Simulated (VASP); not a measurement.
# LaReN3 (Pm-3m) in VASP: further runs

The runs below take LaReN3 through single point, relaxation of cell and atoms, with PBEsol.

Program: VASP 6.6.1. These are calculated values, not measurements. Logs are shortened: lines on timing, memory, paths and dates and some standing lists are left out, and cuts for length are marked.

## 1. The cell of the first run

Symmetry: Pm-3m, No. 221, cubic system. The conventional cell has a = 3.968 Å, b = 3.968 Å, c = 3.968 Å, α = 90.00°, β = 90.00°, γ = 90.00°. Within 3.7 Å of La (site symmetry m-3m) lie 12 N at 2.81 Å and 8 Re at 3.44 Å. Within 2.6 Å of N (site symmetry 4/mmm) lie 2 Re at 1.98 Å. Re (site symmetry m-3m) has 6 N at 1.98 Å within 2.6 Å.

## 2. Single point, PBEsol, collinear spin

INCAR

```
  PREC = Accurate
  ENCUT = 600
  EDIFF = 1E-6
  ISMEAR = 0
  SIGMA = 0.1
  LREAL = F
  LASPH = T
  NELM = 200
  ALGO = Normal
  ISIF = 2
  LWAVE = F
  LCHARG = F
  ISPIN = 2
  MAGMOM = 0 0 0 0 1
  LORBIT = 11
  LMAXMIX = 6
  GGA = PS
  NBANDS = 28
  GGA_COMPAT = F
```

KPOINTS

```
regular mesh
0
Gamma
  4 4 4
```

POSCAR

```
LaReN3
1.0
    3.9680325300      0.0000000000      0.0000000000
    0.0000000000      3.9680325300      0.0000000000
    0.0000000000      0.0000000000      3.9680325300
La N Re
1 3 1
Direct
    0.0000000000      0.0000000000      0.0000000000
    0.0000000000      0.5000000000      0.5000000000
    0.5000000000      0.0000000000      0.5000000000
    0.5000000000      0.5000000000      0.0000000000
    0.5000000000      0.5000000000      0.5000000000
```

Potentials or basis: VASP PAW PBE potentials, release 64 (La, N, Re).

Started as:

```console
> cat potpaw_PBE.64/La/POTCAR potpaw_PBE.64/N/POTCAR potpaw_PBE.64/Re/POTCAR > POTCAR
> mpirun -np 1 vasp_std > vasp.out
```

OUTCAR:

```text
PREC = Accurate
   ENCUT = 600
   EDIFF = 1E-6
   ISMEAR = 0
   LREAL = F
   LASPH = T
   NELM = 200
   ISIF = 2
   ISPIN = 2
   LORBIT = 11
   GGA = PS

 ion  position               nearest neighbor table
   1  0.000  0.000  0.000-   5 3.44   5 3.44   5 3.44   5 3.44   5 3.44   5 3.44   5 3.44   5 3.44

   2  0.000  0.500  0.500-   5 1.98   5 1.98
   3  0.500  0.000  0.500-   5 1.98   5 1.98
   4  0.500  0.500  0.000-   5 1.98   5 1.98
   5  0.500  0.500  0.500-   2 1.98   3 1.98   4 1.98   4 1.98   3 1.98   2 1.98   1 3.44   1 3.44
                             1 3.44   1 3.44   1 3.44   1 3.44   1 3.44   1 3.44

  LATTYP: Found a simple cubic cell.
 ALAT       =     3.9680325300

  Lattice vectors:

 A1 = (   3.9680325300,   0.0000000000,   0.0000000000)
 A2 = (   0.0000000000,   3.9680325300,   0.0000000000)
 A3 = (   0.0000000000,   0.0000000000,   3.9680325300)

Analysis of symmetry for initial positions (statically):
=====================================================================
 Subroutine PRICEL returns:
 Original cell was already a primitive cell.

 Routine SETGRP: Setting up the symmetry group for a
 simple cubic supercell.

 Subroutine GETGRP returns: Found 48 space group operations
 (whereof 48 operations were pure point group operations)
 out of a pool of 48 trial point group operations.

The static configuration has the point symmetry O_h .

Analysis of symmetry for dynamics (positions and initial velocities):
=====================================================================
 Subroutine PRICEL returns:
 Original cell was already a primitive cell.

 Routine SETGRP: Setting up the symmetry group for a
 simple cubic supercell.

 Subroutine GETGRP returns: Found 48 space group operations
 (whereof 48 operations were pure point group operations)
 out of a pool of 48 trial point group operations.

The dynamic configuration has the point symmetry O_h .

Analysis of structural, dynamic, and magnetic symmetry:
=====================================================================
 Subroutine PRICEL returns:
 Original cell was already a primitive cell.

 Routine SETGRP: Setting up the symmetry group for a
 simple cubic supercell.

 Subroutine GETGRP returns: Found 48 space group operations
 (whereof 48 operations were pure point group operations)
 out of a pool of 48 trial point group operations.

The overall configuration has the point symmetry O_h .

 Subroutine INISYM returns: Found 48 space group operations
 (whereof 48 operations are pure point group operations),
 and found     1 'primitive' translations

----------------------------------------------------------------------------------------

                                     Primitive cell

  volume of cell :      62.4778

  direct lattice vectors                    reciprocal lattice vectors
     3.968032530  0.000000000  0.000000000     0.252014063  0.000000000  0.000000000
     0.000000000  3.968032530  0.000000000     0.000000000  0.252014063  0.000000000
     0.000000000  0.000000000  3.968032530     0.000000000  0.000000000  0.252014063

  length of vectors
     3.968032530  3.968032530  3.968032530     0.252014063  0.252014063  0.252014063

  position of ions in fractional coordinates (direct lattice)
     0.000000000  0.000000000  0.000000000
     0.000000000  0.500000000  0.500000000
     0.500000000  0.000000000  0.500000000
     0.500000000  0.500000000  0.000000000
     0.500000000  0.500000000  0.500000000

  ion indices of the primitive-cell ions
   primitive index   ion index
                 1           1
                 2           2
                 3           3
                 4           4
                 5           5

----------------------------------------------------------------------------------------

 KPOINTS: regular mesh

Automatic generation of k-mesh.
[... 24 lines left out ...]
  0.250000  0.000000  0.000000      6.000000
  0.500000  0.000000  0.000000      3.000000
  0.250000  0.250000  0.000000     12.000000
  0.500000  0.250000  0.000000     12.000000
  0.500000  0.500000  0.000000      3.000000
  0.250000  0.250000  0.250000      8.000000
  0.500000  0.250000  0.250000     12.000000
  0.500000  0.500000  0.250000      6.000000
  0.500000  0.500000  0.500000      1.000000
   k-points           NKPTS =     10   k-points in BZ     NKDIM =     10   number of bands    NBANDS=     28
   number of dos      NEDOS =    301   number of ions     NIONS =      5
   total plane-waves  NPLWV =  32768
   dimension x,y,z NGX =    32 NGY =   32 NGZ =   32
   dimension x,y,z NGXF=    64 NGYF=   64 NGZF=   64
   ions per type =               1   3   1
   NGX,Y,Z   is equivalent  to a cutoff of  13.41, 13.41, 13.41 a.u.
   NGXF,Y,Z  is equivalent  to a cutoff of  26.81, 26.81, 26.81 a.u.
 SYSTEM =  unknown system
   PREC   = accura    normal or accurate (medium, high low for compatibility)
   ISTART =      0    job   : 0-new  1-cont  2-samecut
   ICHARG =      2    charge: 1-file 2-atom 10-const
   ISPIN  =      2    spin polarized calculation?
   LNONCOLLINEAR =      F non collinear calculations
   LSORBIT =      F    spin-orbit coupling
   LASPH  =      T    aspherical Exc in radial PAW
   ENCUT  =  600.0 eV  44.10 Ry    6.64 a.u.   7.93  7.93  7.93*2*pi/ulx,y,z
   NELM   =    200;   NELMIN=  2; NELMDL= -5     # of ELM steps
   EDIFF  = 0.1E-05   stopping-criterion for ELM
   LREAL  =      F    real-space projection
   EDIFFG = 0.1E-04   stopping-criterion for IOM
   NSW    =      0    number of steps for IOM
   IBRION =     -1    ionic relax: 0-MD 1-quasi-New 2-CG
   NFREE  =      0    steps in history (QN), initial steepest desc. (CG)
   ISIF   =      2    stress and relaxation
   ISYM   =      2    0-nonsym 1-usesym 2-fastsym
   POTIM  = 0.5000    time-step for ionic-motion
   TEBEG  =    0.0;   TEEND  =   0.0 temperature during run
   PSTRESS=    0.0 pullay stress
   NELECT =      33.0000    total number of electrons
   NUPDOWN=      -1.0000    fix difference up-down
   EMIN   =  10.00;   EMAX   =-10.00  energy-range for DOS
   EFERMI =   0.00;   METHOD = LEGACY
   ISMEAR =     0;   SIGMA  =   0.10  broadening in eV -4-tet -1-fermi 0-gaus
   EFERMI_NEDOS =   21; number of points for ismear=-14 and -15
   IALGO  =     38    algorithm
   IMIX   =      4    mixing-type and parameters
     AMIX     =   0.40;   BMIX     =  1.00
     AMIX_MAG =   1.60;   BMIX_MAG =  1.00
  volume/ion in A,a.u.               =      12.50        84.32
  Fermi-wavevector in a.u.,A,eV,Ry     =   1.323338  2.500747 23.826857  1.751225
  Thomas-Fermi vector in A             =   2.452954
   LORBIT       =     11    0 simple, 1 ext, 2 COOP (PROOUT), +10 PAW based schemes
   GGA     = PS    functional components
   LHFCALC =     F    Hartree Fock is set to
   AEXX    =    0.0000 exact exchange contribution
   IVDW    =     0    specifies the selected vdW correction
   LEPSILON=     F    determine dielectric tensor
   LRPA    =     F    only Hartree local field effects (RPA)
 spin polarized calculation
 Gauss-broadening in eV      SIGMA  =   0.10
  energy-cutoff  :      600.00
  volume of cell :       62.48
 maximum number of plane-waves:      2176
 NGX is ok and might be reduce to    32
   NGX = 15   NGY = 15   NGZ = 15

 number of electron      33.0000005 magnetization       0.0159326

 Free energy of the ion-electron system (eV)
  ---------------------------------------------------
  ext. energy  EPLUGINS =         0.00000000
  ---------------------------------------------------
  free energy    TOTEN  =       -48.47390639 eV

  energy without entropy =      -48.44183376  energy(sigma->0) =      -48.45787007

 E-fermi :   9.0891     XC(G=0): -12.1917

 val. band max:        9.0692596572   @ k =   0.2500   0.2500   0.0000
 cond. band min:       9.1210873552   @ k =   0.5000   0.2500   0.0000
 fundamental gap:      0.0518276981
 Fermi energy:         9.0891483027

 spin component 1

 k-point     1 :       0.0000    0.0000    0.0000
  band No.  band energies     occupation
      1     -23.3642      1.00000
      2      -7.3484      1.00000
      3      -7.0216      1.00000
      4      -7.0216      1.00000
      5      -7.0216      1.00000
      6      -5.8344      1.00000
[... 299 lines left out ...]
     27      12.6574      0.00000
     28      12.6574      0.00000
 Fermi energy:         9.0891483027

 spin component 2

 k-point     1 :       0.0000    0.0000    0.0000
  band No.  band energies     occupation
      1     -23.3637      1.00000
      2      -7.3456      1.00000
      3      -7.0208      1.00000
      4      -7.0208      1.00000
      5      -7.0208      1.00000
      6      -5.8314      1.00000
[... 299 lines left out ...]
     27      12.6589      0.00000
     28      12.6590      0.00000

------------------------ aborting loop because EDIFF is reached ----------------------------------------

  FORCE on cell =-STRESS in cart. coord.  units (eV):
  Direction    XX          YY          ZZ          XY          YZ          ZX
  --------------------------------------------------------------------------------------
  -------------------------------------------------------------------------------------
  Total       -2.4090884     -2.4090884     -2.4090884      0.0000000     -0.0000000      0.0000000
  in kB      -61.7785412    -61.7785412    -61.7785412      0.0000000     -0.0000000      0.0000000
  external PRESSURE =     -61.7785412 kB  Pullay stress =       0.0000000 kB

 VOLUME and BASIS-vectors are now :
 -----------------------------------------------------------------------------
  energy-cutoff  :      600.00
  volume of cell :       62.48
      direct lattice vectors                 reciprocal lattice vectors
     3.968032530  0.000000000  0.000000000     0.252014063  0.000000000  0.000000000
     0.000000000  3.968032530  0.000000000     0.000000000  0.252014063  0.000000000
     0.000000000  0.000000000  3.968032530     0.000000000  0.000000000  0.252014063

 POSITION                                       TOTAL-FORCE (eV/Angst)
 -----------------------------------------------------------------------------------
      0.00000      0.00000      0.00000         0.000000      0.000000      0.000000
      0.00000      1.98402      1.98402         0.000000      0.000000      0.000000
      1.98402      0.00000      1.98402         0.000000      0.000000      0.000000
      1.98402      1.98402      0.00000         0.000000      0.000000      0.000000
      1.98402      1.98402      1.98402         0.000000      0.000000      0.000000
 -----------------------------------------------------------------------------------
    total drift:                                0.000000     -0.000000     -0.000000

  FREE ENERGIE OF THE ION-ELECTRON SYSTEM (eV)
  ---------------------------------------------------
  free  energy   TOTEN  =       -48.4739063866 eV

  energy  without entropy=      -48.4418337622  energy(sigma->0) =      -48.45787007

 total charge

# of ion       s       p       d       f       tot
--------------------------------------------------
    1        2.014   5.657   0.588   0.231   8.489
    2        1.248   2.438   0.000   0.000   3.687
    3        1.248   2.438   0.000   0.000   3.687
    4        1.248   2.438   0.000   0.000   3.687
    5        0.632   0.995   4.694   0.000   6.322
--------------------------------------------------
tot          6.392  13.966   5.282   0.231  25.870

 magnetization (x)

# of ion       s       p       d       f       tot
--------------------------------------------------
    1        0.000  -0.000   0.001   0.000   0.001
    2        0.000   0.001   0.000   0.000   0.001
    3        0.000   0.001   0.000   0.000   0.001
    4        0.000   0.001   0.000   0.000   0.001
    5        0.000   0.000   0.007   0.000   0.007
--------------------------------------------------
tot          0.000   0.004   0.008   0.000   0.012
```

Wall time 60 s (1 thread of Intel Xeon 8259CL, shared host); peak memory 0.23 GiB.

Results:

| Quantity | Value |
| --- | --- |
| Free energy | -48.4739 eV |
| Pressure | -6.2 GPa |
| Net moment | 0.02 μB per cell |
| Valence electrons inside the program's atomic spheres | La 8.49; N 3.69; Re 6.32 |

Levels at points of the mesh, in eV from the Fermi level:
Spin up:
```csv
k point,band 13,band 14,band 15,band 16,band 17,band 18,band 19,band 20
"(0.00, 0.00, 0.00)",-2.82,-2.51,-2.51,-2.51,-0.94,-0.94,-0.94,0.90
"(0.50, 0.00, 0.00)",-4.00,-3.54,-2.65,-1.62,-1.62,1.42,1.42,2.08
"(0.50, 0.50, 0.00)",-3.01,-2.49,-2.49,-0.82,1.26,1.45,1.45,2.34
"(0.50, 0.50, 0.50)",-6.10,-0.77,-0.77,-0.77,2.07,2.07,2.07,2.72
```
Spin down:
| k point | band 13 | band 14 | band 15 | band 16 | band 17 | band 18 | band 19 | band 20 |
| --- | --- | --- | --- | --- | --- | --- | --- | --- |
| (0.00, 0.00, 0.00) | -2.82 | -2.50 | -2.50 | -2.50 | -0.93 | -0.93 | -0.93 | 0.90 |
| (0.50, 0.00, 0.00) | -4.00 | -3.53 | -2.64 | -1.62 | -1.62 | 1.43 | 1.43 | 2.08 |
| (0.50, 0.50, 0.00) | -3.00 | -2.49 | -2.49 | -0.81 | 1.26 | 1.46 | 1.46 | 2.35 |
| (0.50, 0.50, 0.50) | -6.10 | -0.76 | -0.76 | -0.76 | 2.07 | 2.07 | 2.07 | 2.72 |

Caveat: the k points lie up to 0.40 Å⁻¹ apart; the PAW data sets were made with another functional, which shifts forces and pressure a little; spin-orbit coupling is left out, which moves the levels of the heavy elements.

[end of part 1 of 2]
